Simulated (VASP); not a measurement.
# A vacancy on the Sb site in Ge2Sb2Te5, part 4 of 9

Wanted: what a vacancy on the Sb site costs in Ge2Sb2Te5 and how the lattice relaxes round it. The start is a computed cell from the Materials Project.

VASP 6.6.1, plane waves and PAW; the level of theory is named at each step.

So far. Step 2 (The host at zero pressure): The run ended after 30 ionic steps, 0.040 eV below its first step, once forces and stress met EDIFFG = -0.03.

### 4. The perfect supercell

Level of this step: PBE; plane waves and PAW (Te, Sb, Ge) (VASP).

System of this step: Ge2Sb2Te5. Symmetry: P-3m1, No. 164, trigonal system. Conventional cell: a = 4.297 Å, b = 4.297 Å, c = 17.487 Å, α = 90.00°, β = 90.00°, γ = 120.00°. Nearest to Te lie 3 Sb at 3.00 Å. Te has 3 Ge at 2.98 Å and 3 Sb at 3.21 Å nearest. Nearest to Te lie 6 Ge at 3.03 Å. Nearest to Sb lie 6 Te at 3.00 to 3.21 Å. Nearest to Ge lie 6 Te at 2.98 to 3.03 Å. Farther neighbours and most contacts between anions are not listed.

The same cell, mesh and cutoff without the defect give the energy to subtract and, in a gapped host, the band edges to count from, so that most errors cancel.

The input, INCAR:

```
SYSTEM = Ge2Sb2Te5
PREC = Normal
ENCUT = 300
EDIFF = 1E-05
NELM = 120
ISMEAR = 0
SIGMA = 0.05
LREAL = Auto
ALGO = Fast
GGA = PE
NBANDS = 124
LORBIT = 11
LWAVE = .FALSE.
LCHARG = .FALSE.
NCORE = 4
LASPH = .TRUE.
```

The input, POSCAR:

```
Ge2Sb2Te5
1.0
    8.5934769816      0.0000000000      0.0000000000
   -4.2967384908      7.4421693730      0.0000000000
    0.0000000000      0.0000000000     17.4865060349
Te Sb Ge
20 8 8
Direct
    0.3333333334      0.1666666666      0.4076246142
    0.3333333334      0.6666666667      0.4076246142
    0.8333333333      0.1666666666      0.4076246142
    0.8333333334      0.6666666667      0.4076246142
    0.1666666666      0.3333333334      0.5923753858
    0.1666666667      0.8333333334      0.5923753858
    0.6666666667      0.3333333334      0.5923753858
    0.6666666667      0.8333333334      0.5923753858
    0.1666666666      0.3333333334      0.1946517631
    0.1666666667      0.8333333334      0.1946517631
    0.6666666667      0.3333333334      0.1946517631
    0.6666666667      0.8333333334      0.1946517631
    0.3333333334      0.1666666666      0.8053482369
    0.3333333334      0.6666666667      0.8053482369
    0.8333333333      0.1666666666      0.8053482369
    0.8333333334      0.6666666667      0.8053482369
    0.0000000000      0.0000000000      0.0000000000
    0.0000000000      0.5000000000      0.0000000000
    0.5000000000      0.0000000000      0.0000000000
    0.5000000000      0.5000000000      0.0000000000
    0.0000000000      0.0000000000      0.3115671255
    0.0000000000      0.5000000000      0.3115671255
    0.5000000000      0.0000000000      0.3115671255
    0.5000000000      0.5000000000      0.3115671255
    0.0000000000      0.0000000000      0.6884328745
    0.0000000000      0.5000000000      0.6884328745
    0.5000000000      0.0000000000      0.6884328745
    0.5000000000      0.5000000000      0.6884328745
    0.3333333334      0.1666666666      0.0997400275
    0.3333333334      0.6666666667      0.0997400275
    0.8333333333      0.1666666666      0.0997400275
    0.8333333334      0.6666666667      0.0997400275
    0.1666666666      0.3333333334      0.9002599725
    0.1666666667      0.8333333334      0.9002599725
    0.6666666667      0.3333333334      0.9002599725
    0.6666666667      0.8333333334      0.9002599725
```

The input, KPOINTS:

```
Automatic mesh
0
Gamma
2 2 1
0 0 0
```

Potentials, in the order of the species: Te, Sb and Ge (PBE family, release 64).

On the command line:

```sh
mpirun -np 4 vasp_std
```

The log of the run:

```text
[banner, memory and clock lines left out]
running    4 mpi-ranks, on    1 nodes
 distrk:  each k-point on    4 cores,    1 groups
 distr:  one band on    4 cores,    1 groups

 POSCAR found type information on POSCAR TeSbGe
 POSCAR found :  3 types and      36 ions
 LDA part: xc-table for (Slater+PW92), standard interpolation
 POSCAR, INCAR and KPOINTS ok, starting setup
 FFT: planning ... GRIDC
 FFT: planning ... GRID_SOFT
 FFT: planning ... GRID
 WAVECAR not read
 entering main loop
       N       E                     dE             d eps       ncg     rms          rms(c)
DAV:   1     0.696811600826E+03    0.69681E+03   -0.49206E+04   496   0.800E+02
DAV:   2    -0.632227388158E+02   -0.76003E+03   -0.72637E+03   580   0.158E+02
DAV:   3    -0.134779404932E+03   -0.71557E+02   -0.69736E+02   592   0.495E+01
DAV:   4    -0.137202889443E+03   -0.24235E+01   -0.23920E+01   656   0.962E+00
DAV:   5    -0.137284314437E+03   -0.81425E-01   -0.81164E-01   656   0.167E+00    0.210E+01
RMM:   6    -0.136424091428E+03    0.86022E+00   -0.20953E+00   557   0.190E+00    0.127E+01
RMM:   7    -0.137033462525E+03   -0.60937E+00   -0.17461E+00   568   0.177E+00    0.477E+00
RMM:   8    -0.136411095302E+03    0.62237E+00   -0.67351E-01   591   0.112E+00    0.908E-01
RMM:   9    -0.136387537371E+03    0.23558E-01   -0.81454E-02   577   0.533E-01    0.502E-01
RMM:  10    -0.136387885931E+03   -0.34856E-03   -0.19894E-02   595   0.255E-01    0.168E-01
RMM:  11    -0.136388135665E+03   -0.24973E-03   -0.36918E-03   642   0.110E-01    0.955E-02
RMM:  12    -0.136388191200E+03   -0.55536E-04   -0.76652E-04   650   0.519E-02    0.450E-02
RMM:  13    -0.136388167692E+03    0.23508E-04   -0.15074E-04   586   0.240E-02    0.145E-02
RMM:  14    -0.136388172792E+03   -0.51000E-05   -0.43337E-05   490   0.127E-02
   1 F= -.13638817E+03 E0= -.13638817E+03  d E =-.677084E-11
```

Wall time 14 s (4 MPI ranks of Intel Xeon 6975P-C (Granite Rapids), shared host); peak memory 0.7 GiB.

OUTCAR, selected parts (step 4):

```text
  LATTYP: Found a hexagonal cell.
 ALAT       =     8.5934769816
 C/A-ratio  =     2.0348580758

The static configuration has the point symmetry D_3d.

 Found      2 irreducible k-points:

   k-points           NKPTS =      2   k-points in BZ     NKDIM =      2   number of bands    NBANDS=    124

   dimension x,y,z NGX =    36 NGY =   36 NGZ =   80
   dimension x,y,z NGXF=    72 NGYF=   72 NGZF=  160

   ENCUT  =  300.0 eV  22.05 Ry    4.70 a.u.  12.14 12.14 24.70*2*pi/ulx,y,z

   NELECT =     192.0000    total number of electrons

 E-fermi :   5.7396

 k-point     1 :       0.0000    0.0000    0.0000
  band No.  band energies     occupation
    ...
     92       4.8956      2.00000
     93       4.8956      2.00000
     94       4.8956      2.00000
     95       4.9199      2.00000
     96       5.5118      2.00000
     97       6.0750      0.00000
     98       6.1117      0.00000
     99       6.1117      0.00000
    100       6.3667      0.00000
    101       6.3667      0.00000
    ...

 k-point     2 :       0.5000    0.0000    0.0000
  band No.  band energies     occupation
    ...
     92       5.0331      2.00000
     93       5.1354      2.00000
     94       5.1354      2.00000
     95       5.2659      2.00000
     96       5.2659      2.00000
     97       6.5166      0.00000
     98       6.5166      0.00000
     99       6.5800      0.00000
    100       6.5800      0.00000
    101       6.6868      0.00000
    ...

  Total        1.5366530      1.5366530      0.7213352      0.0000000     -0.0000000      0.0000000
  in kB        2.2014808      2.2014808      1.0334185      0.0000000     -0.0000000      0.0000000
  external PRESSURE =       1.8121267 kB  Pullay stress =       0.0000000 kB

  energy-cutoff  :      300.00
  volume of cell :     1118.33
      direct lattice vectors                 reciprocal lattice vectors
     8.593476982  0.000000000  0.000000000     0.116367333  0.067184711  0.000000000
    -4.296738491  7.442169373  0.000000000     0.000000000  0.134369422  0.000000000
     0.000000000  0.000000000 17.486506035     0.000000000  0.000000000  0.057186953

 POSITION                                       TOTAL-FORCE (eV/Angst)
 -----------------------------------------------------------------------------------
      2.14837      1.24036      7.12793         0.000000     -0.000000      0.027941
      0.00000      4.96145      7.12793         0.000000     -0.000000      0.027941
      6.44511      1.24036      7.12793         0.000000     -0.000000      0.027941
      4.29674      4.96145      7.12793         0.000000     -0.000000      0.027941
     -0.00000      2.48072     10.35858        -0.000000      0.000000     -0.027941
     -2.14837      6.20181     10.35858        -0.000000     -0.000000     -0.027941
      4.29674      2.48072     10.35858        -0.000000      0.000000     -0.027941
      2.14837      6.20181     10.35858        -0.000000      0.000000     -0.027941
     -0.00000      2.48072      3.40378         0.000000      0.000000     -0.053857
     -2.14837      6.20181      3.40378        -0.000000     -0.000000     -0.053857
      4.29674      2.48072      3.40378        -0.000000     -0.000000     -0.053857
      2.14837      6.20181      3.40378        -0.000000     -0.000000     -0.053857
      2.14837      1.24036     14.08273         0.000000      0.000000      0.053857
      0.00000      4.96145     14.08273         0.000000      0.000000      0.053857
      6.44511      1.24036     14.08273        -0.000000      0.000000      0.053857
      4.29674      4.96145     14.08273        -0.000000      0.000000      0.053857
      0.00000      0.00000      0.00000         0.000000      0.000000      0.000000
     -2.14837      3.72108      0.00000         0.000000      0.000000      0.000000
      4.29674      0.00000      0.00000         0.000000      0.000000      0.000000
      2.14837      3.72108      0.00000         0.000000      0.000000      0.000000
      0.00000      0.00000      5.44822        -0.000000     -0.000000     -0.076970
     -2.14837      3.72108      5.44822         0.000000     -0.000000     -0.076970
      4.29674      0.00000      5.44822        -0.000000     -0.000000     -0.076970
      2.14837      3.72108      5.44822         0.000000     -0.000000     -0.076970
      0.00000      0.00000     12.03829        -0.000000      0.000000      0.076970
     -2.14837      3.72108     12.03829         0.000000      0.000000      0.076970
      4.29674      0.00000     12.03829         0.000000      0.000000      0.076970
      2.14837      3.72108     12.03829         0.000000      0.000000      0.076970
      2.14837      1.24036      1.74410        -0.000000     -0.000000     -0.010469
      0.00000      4.96145      1.74410        -0.000000      0.000000     -0.010469
      6.44511      1.24036      1.74410         0.000000     -0.000000     -0.010469
      4.29674      4.96145      1.74410         0.000000      0.000000     -0.010469
     -0.00000      2.48072     15.74240         0.000000     -0.000000      0.010469
     -2.14837      6.20181     15.74240         0.000000      0.000000      0.010469
      4.29674      2.48072     15.74240         0.000000      0.000000      0.010469
      2.14837      6.20181     15.74240         0.000000      0.000000      0.010469
 -----------------------------------------------------------------------------------
    total drift:                               -0.000001     -0.000001      0.000000

  FREE ENERGIE OF THE ION-ELECTRON SYSTEM (eV)
  ---------------------------------------------------
  free  energy   TOTEN  =      -136.3881727922 eV

  energy  without entropy=     -136.3881727921  energy(sigma->0) =     -136.38817279

 total charge
# of ion       s       p       d       tot
------------------------------------------
    1        1.407   1.900   0.026   3.332
    2        1.407   1.900   0.026   3.332
    3        1.407   1.900   0.026   3.332
    4        1.407   1.900   0.026   3.332
    5        1.407   1.900   0.026   3.332
    6        1.407   1.900   0.026   3.332
    7        1.407   1.900   0.026   3.332
    8        1.407   1.900   0.026   3.332
    9        1.387   1.935   0.032   3.354
   10        1.387   1.935   0.032   3.354
   11        1.387   1.935   0.032   3.354
   12        1.387   1.935   0.032   3.354
   13        1.387   1.935   0.032   3.354
   14        1.387   1.935   0.032   3.354
   15        1.387   1.935   0.032   3.354
   16        1.387   1.935   0.032   3.354
   17        1.383   1.937   0.030   3.350
   18        1.383   1.937   0.030   3.350
   19        1.383   1.937   0.030   3.350
   20        1.383   1.937   0.030   3.350
   21        1.293   0.961   0.049   2.303
   22        1.293   0.961   0.049   2.303
   23        1.293   0.961   0.049   2.303
   24        1.293   0.961   0.049   2.303
   25        1.293   0.961   0.049   2.303
   26        1.293   0.961   0.049   2.303
   27        1.293   0.961   0.049   2.303
   28        1.293   0.961   0.049   2.303
   29        1.330   0.742   0.049   2.121
   30        1.330   0.742   0.049   2.121
   31        1.330   0.742   0.049   2.121
   32        1.330   0.742   0.049   2.121
   33        1.330   0.742   0.049   2.121
   34        1.330   0.742   0.049   2.121
   35        1.330   0.742   0.049   2.121
   36        1.330   0.742   0.049   2.121
--------------------------------------------------
tot         48.867  52.058   1.359 102.284

[... 1 part as in an earlier step ...]

[... 3 further parts left out ...]
```

Numbers from this step:

```
electronic cycles   : 14
electrons           : 192
free energy (TOTEN) : -136.3882 eV
Fermi energy        : 5.740 eV
gap on the k-mesh   : 0.5632 eV
```

Force (size) by element, in eV/Å:

```tsv
element	atoms	mean	spread (r.m.s.)	least	largest
Te	20	0.0327	0.0200	0.0000	0.0539
Sb	8	0.0770	0.0000	0.0770	0.0770
Ge	8	0.0105	0.0000	0.0105	0.0105
```

The atoms with the largest values:

```tsv
atom	x, y, z (Å)	force (eV/Å)
Sb25	0.00, 0.00, 12.04	0.0000, 0.0000, 0.0770
Sb26	-2.15, 3.72, 12.04	0.0000, 0.0000, 0.0770
Sb27	4.30, 0.00, 12.04	0.0000, 0.0000, 0.0770
Sb28	2.15, 3.72, 12.04	0.0000, 0.0000, 0.0770
Sb21	0.00, 0.00, 5.45	0.0000, 0.0000, -0.0770
Sb22	-2.15, 3.72, 5.45	0.0000, 0.0000, -0.0770
Sb23	4.30, 0.00, 5.45	0.0000, 0.0000, -0.0770
Sb24	2.15, 3.72, 5.45	0.0000, 0.0000, -0.0770
```

No direct gap is given, since this cell folds other wave vectors onto the zone centre.

The perfect cell has a gap of 0.56 eV on this mesh, with its valence-band top at 5.512 eV, and charged states follow.

(Continued in part 5 of 9.)

[Lines on the potential files, build, host, timing and source positions are cut from VASP's logs without a mark.]

[Logs are printed without paths, hosts, clocks, repeated set-up lines and the standing remarks that a program may print on its own settings, such as how far it seeks lower states.]

[Hosts, paths, dates, database ids (printed as entryN), source tags and the programs' standing remarks are cut or masked in the printed files.]

[In band tables of VASP the shares of atoms and orbitals are scaled to a sum of 1 inside the atoms' spheres.]

[Runs that stopped without an error message from VASP are left out.]
